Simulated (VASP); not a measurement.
# AlGa3N4 (P-43m) in VASP: a series of runs, part 2 of 2

VASP 6.6.1. Earlier steps stand in the parts before.

**3. Single point, PBEsol**

File INCAR:

```
ALGO = Normal
EDIFF = 1E-7
ENCUT = 520
GGA = PS
ISIF = 2
ISMEAR = 0
LASPH = T
LCHARG = T
LELF = T
LREAL = Auto
LUSENCCL = F
LVHAR = T
LWAVE = F
NBANDS = 286
NELM = 60
PREC = Accurate
SIGMA = 0.01
```

File KPOINTS:

```
k-points
0
Gamma
  1 1 1
```

File POSCAR:

```
AlGa3N4
1.0
    8.9433707200      0.0000000000      0.0000000000
    0.0000000000      8.9433707200      0.0000000000
    0.0000000000      0.0000000000      8.9433707200
Al Ga N
8 24 32
Direct
    0.0000000000      0.0000000000      0.0000000000
    0.0000000000      0.0000000000      0.5000000000
    0.0000000000      0.5000000000      0.0000000000
    0.0000000000      0.5000000000      0.5000000000
    0.5000000000      0.0000000000      0.0000000000
    0.5000000000      0.0000000000      0.5000000000
    0.5000000000      0.5000000000      0.0000000000
    0.5000000000      0.5000000000      0.5000000000
    0.2500000000      0.2500000000      0.0000000000
    0.2500000000      0.0000000000      0.2500000000
    0.0000000000      0.2500000000      0.2500000000
    0.2500000000      0.2500000000      0.5000000000
    0.2500000000      0.0000000000      0.7500000000
    0.0000000000      0.2500000000      0.7500000000
    0.2500000000      0.7500000000      0.0000000000
    0.2500000000      0.5000000000      0.2500000000
    0.0000000000      0.7500000000      0.2500000000
    0.2500000000      0.7500000000      0.5000000000
    0.2500000000      0.5000000000      0.7500000000
    0.0000000000      0.7500000000      0.7500000000
    0.7500000000      0.2500000000      0.0000000000
    0.7500000000      0.0000000000      0.2500000000
    0.5000000000      0.2500000000      0.2500000000
    0.7500000000      0.2500000000      0.5000000000
    0.7500000000      0.0000000000      0.7500000000
    0.5000000000      0.2500000000      0.7500000000
    0.7500000000      0.7500000000      0.0000000000
    0.7500000000      0.5000000000      0.2500000000
    0.5000000000      0.7500000000      0.2500000000
    0.7500000000      0.7500000000      0.5000000000
    0.7500000000      0.5000000000      0.7500000000
    0.5000000000      0.7500000000      0.7500000000
    0.3778572100      0.3778572100      0.1221427900
    0.3778572100      0.1221427900      0.3778572100
    0.1221427900      0.3778572100      0.3778572100
    0.1221427900      0.1221427900      0.1221427900
    0.3778572100      0.3778572100      0.6221427900
    0.3778572100      0.1221427900      0.8778572100
    0.1221427900      0.3778572100      0.8778572100
    0.1221427900      0.1221427900      0.6221427900
    0.3778572100      0.8778572100      0.1221427900
    0.3778572100      0.6221427900      0.3778572100
    0.1221427900      0.8778572100      0.3778572100
    0.1221427900      0.6221427900      0.1221427900
    0.3778572100      0.8778572100      0.6221427900
    0.3778572100      0.6221427900      0.8778572100
    0.1221427900      0.8778572100      0.8778572100
    0.1221427900      0.6221427900      0.6221427900
    0.8778572100      0.3778572100      0.1221427900
    0.8778572100      0.1221427900      0.3778572100
    0.6221427900      0.3778572100      0.3778572100
    0.6221427900      0.1221427900      0.1221427900
    0.8778572100      0.3778572100      0.6221427900
    0.8778572100      0.1221427900      0.8778572100
    0.6221427900      0.3778572100      0.8778572100
    0.6221427900      0.1221427900      0.6221427900
    0.8778572100      0.8778572100      0.1221427900
    0.8778572100      0.6221427900      0.3778572100
    0.6221427900      0.8778572100      0.3778572100
    0.6221427900      0.6221427900      0.1221427900
    0.8778572100      0.8778572100      0.6221427900
    0.8778572100      0.6221427900      0.8778572100
    0.6221427900      0.8778572100      0.8778572100
    0.6221427900      0.6221427900      0.6221427900
```

Potentials or basis: VASP PAW PBE potentials, release 64 (Al, Ga_d, N).

The run is started by

```console
cat potpaw_PBE.64/Al/POTCAR potpaw_PBE.64/Ga_d/POTCAR potpaw_PBE.64/N/POTCAR > POTCAR
mpirun -np 1 vasp_gam > vasp.out
```

OUTCAR:

```text
EDIFF = 1E-7
   ENCUT = 520
   GGA = PS
   ISIF = 2
   ISMEAR = 0
   LASPH = T
   LREAL = Auto
   NELM = 60
   PREC = Accurate

 ion  position               nearest neighbor table
   1  0.000  0.000  0.000-  36 1.89  47 1.89  54 1.89  57 1.89
   2  0.000  0.000  0.500-  40 1.89  43 1.89  50 1.89  61 1.89
   3  0.000  0.500  0.000-  39 1.89  44 1.89  49 1.89  62 1.89
   4  0.000  0.500  0.500-  35 1.89  48 1.89  53 1.89  58 1.89
   5  0.500  0.000  0.000-  38 1.89  41 1.89  52 1.89  63 1.89
   6  0.500  0.000  0.500-  34 1.89  45 1.89  56 1.89  59 1.89
[... 64 lines left out ...]
 A1 = (   8.9433707200,   0.0000000000,   0.0000000000)
 A2 = (   0.0000000000,   8.9433707200,   0.0000000000)
 A3 = (   0.0000000000,   0.0000000000,   8.9433707200)

Analysis of symmetry for initial positions (statically):
=====================================================================
 Subroutine PRICEL returns following result:

  LATTYP: Found a simple cubic cell.
 ALAT       =     4.4716853600

  Lattice vectors:

 A1 = (   4.4716853600,   0.0000000000,   0.0000000000)
 A2 = (   0.0000000000,   4.4716853600,   0.0000000000)
 A3 = (   0.0000000000,   0.0000000000,   4.4716853600)

   8 primitive cells build up your supercell.

 Routine SETGRP: Setting up the symmetry group for a
 simple cubic supercell.

 Subroutine GETGRP returns: Found 24 space group operations
 (whereof 24 operations were pure point group operations)
 out of a pool of 48 trial point group operations.

The static configuration has the point symmetry T_d .

Analysis of symmetry for dynamics (positions and initial velocities):
=====================================================================
 Subroutine PRICEL returns following result:

  LATTYP: Found a simple cubic cell.
 ALAT       =     4.4716853600

  Lattice vectors:
[... 124 lines left out ...]
  Fermi-wavevector in a.u.,A,eV,Ry     =   1.448997  2.738207 28.566688  2.099592
  Thomas-Fermi vector in A             =   2.566774
   LORBIT       =      0    0 simple, 1 ext, 2 COOP (PROOUT), +10 PAW based schemes
   GGA     = PS    functional components
   LHFCALC =     F    Hartree Fock is set to
   AEXX    =    0.0000 exact exchange contribution
   IVDW    =     0    specifies the selected vdW correction
   LEPSILON=     F    determine dielectric tensor
   LRPA    =     F    only Hartree local field effects (RPA)
 non-spin polarized calculation
 Gauss-broadening in eV      SIGMA  =   0.01
  energy-cutoff  :      520.00
  volume of cell :      715.33
 maximum number of plane-waves:      9655
 NGX is ok and might be reduce to    70
   NGX = 33   NGY = 33   NGZ = 33

 number of electron     496.0000284 magnetization

 Free energy of the ion-electron system (eV)
  ---------------------------------------------------
  ext. energy  EPLUGINS =         0.00000000
  ---------------------------------------------------
  free energy    TOTEN  =      -437.99491313 eV

  energy without entropy =     -437.99491313  energy(sigma->0) =     -437.99491313

 E-fermi :   5.3888     XC(G=0): -11.7226

 val. band max:        5.3153170230   @ k =   0.0000   0.0000   0.0000
 cond. band min:       7.5906523963   @ k =   0.0000   0.0000   0.0000
 fundamental gap:      2.2753353734
 Fermi energy:         5.3888288068

 k-point     1 :       0.0000    0.0000    0.0000
  band No.  band energies     occupation
      1     -10.3499      2.00000
      2      -9.6184      2.00000
      3      -9.6184      2.00000
      4      -9.6184      2.00000
      5      -9.4711      2.00000
      6      -9.4711      2.00000
[... 252 lines left out ...]
    259      10.2329      0.00000
    260      10.2329      0.00000
 [bands above 260 left out]

------------------------ aborting loop because EDIFF is reached ----------------------------------------

  FORCE on cell =-STRESS in cart. coord.  units (eV):
  Direction    XX          YY          ZZ          XY          YZ          ZX
  --------------------------------------------------------------------------------------
  -------------------------------------------------------------------------------------
  Total       -4.3993750     -4.3993750     -4.3993750      0.0000000      0.0000000     -0.0000000
  in kB       -9.8536666     -9.8536666     -9.8536666      0.0000000      0.0000000     -0.0000000
  external PRESSURE =      -9.8536666 kB  Pullay stress =       0.0000000 kB

 VOLUME and BASIS-vectors are now :
 -----------------------------------------------------------------------------
  energy-cutoff  :      520.00
  volume of cell :      715.33
      direct lattice vectors                 reciprocal lattice vectors
     8.943370720  0.000000000  0.000000000     0.111814665  0.000000000  0.000000000
     0.000000000  8.943370720  0.000000000     0.000000000  0.111814665  0.000000000
     0.000000000  0.000000000  8.943370720     0.000000000  0.000000000  0.111814665

 POSITION                                       TOTAL-FORCE (eV/Angst)
 -----------------------------------------------------------------------------------
      0.00000      0.00000      0.00000         0.000000     -0.000000      0.000000
      0.00000      0.00000      4.47169         0.000000     -0.000000      0.000000
      0.00000      4.47169      0.00000         0.000000     -0.000000      0.000000
      0.00000      4.47169      4.47169         0.000000     -0.000000      0.000000
      4.47169      0.00000      0.00000         0.000000     -0.000000      0.000000
      4.47169      0.00000      4.47169         0.000000     -0.000000      0.000000
[... 56 lines left out ...]
      5.56405      7.85100      7.85100         0.051788     -0.051788     -0.051788
      5.56405      5.56405      5.56405         0.051788      0.051788      0.051788
 -----------------------------------------------------------------------------------
    total drift:                               -0.000001     -0.000001      0.000000

  FREE ENERGIE OF THE ION-ELECTRON SYSTEM (eV)
  ---------------------------------------------------
  free  energy   TOTEN  =      -437.9949131341 eV

  energy  without entropy=     -437.9949131341  energy(sigma->0) =     -437.99491313
```

Run time: 77 s. Hardware: 1 × NVIDIA H100 80GB with 1 thread of Intel Xeon Platinum 8481C at 2.70GHz (Sapphire Rapids), shared host; peak memory 1.6 GiB.

Results:

| Item | Value |
| --- | --- |
| Free energy | -437.9949 eV |
| Pressure | -1.0 GPa |
| Largest force | 0.090 eV/Å |
| Band gap on the k mesh | 2.28 eV |

Forces in eV/Å, atoms in the order of the input:
```
Al   0.000  0.000  0.000
Al   0.000  0.000  0.000
Al   0.000  0.000  0.000
Al   0.000  0.000  0.000
Al   0.000  0.000  0.000
Al   0.000  0.000  0.000
Al   0.000  0.000  0.000
Al   0.000  0.000  0.000
Ga   0.000  0.000  0.000
Ga   0.000  0.000  0.000
Ga   0.000  0.000  0.000
Ga   0.000  0.000  0.000
Ga   0.000  0.000  0.000
Ga   0.000  0.000  0.000
Ga   0.000  0.000  0.000
Ga   0.000  0.000  0.000
Ga   0.000  0.000  0.000
Ga   0.000  0.000  0.000
Ga   0.000  0.000  0.000
Ga   0.000  0.000  0.000
Ga   0.000  0.000  0.000
Ga   0.000  0.000  0.000
Ga   0.000  0.000  0.000
Ga   0.000  0.000  0.000
Ga   0.000  0.000  0.000
Ga   0.000  0.000  0.000
Ga   0.000  0.000  0.000
Ga   0.000  0.000  0.000
Ga   0.000  0.000  0.000
Ga   0.000  0.000  0.000
Ga   0.000  0.000  0.000
Ga   0.000  0.000  0.000
N   -0.052 -0.052  0.052
N   -0.052  0.052 -0.052
N    0.052 -0.052 -0.052
N    0.052  0.052  0.052
N   -0.052 -0.052  0.052
N   -0.052  0.052 -0.052
N    0.052 -0.052 -0.052
N    0.052  0.052  0.052
N   -0.052 -0.052  0.052
N   -0.052  0.052 -0.052
N    0.052 -0.052 -0.052
N    0.052  0.052  0.052
N   -0.052 -0.052  0.052
N   -0.052  0.052 -0.052
N    0.052 -0.052 -0.052
N    0.052  0.052  0.052
N   -0.052 -0.052  0.052
N   -0.052  0.052 -0.052
N    0.052 -0.052 -0.052
N    0.052  0.052  0.052
N   -0.052 -0.052  0.052
N   -0.052  0.052 -0.052
N    0.052 -0.052 -0.052
N    0.052  0.052  0.052
N   -0.052 -0.052  0.052
N   -0.052  0.052 -0.052
N    0.052 -0.052 -0.052
N    0.052  0.052  0.052
N   -0.052 -0.052  0.052
N   -0.052  0.052 -0.052
N    0.052 -0.052 -0.052
N    0.052  0.052  0.052
```

Levels at points of the mesh, in eV from the valence-band top:
```tsv
k point	band 245	band 246	band 247	band 248	band 249	band 250	band 251	band 252
(0.00, 0.00, 0.00)	-0.61	0.00	0.00	0.00	2.28	3.31	3.31	3.31
```

Caveat: the k points lie up to 0.70 Å⁻¹ apart; the PAW data sets were made with another functional, which shifts forces and pressure a little.
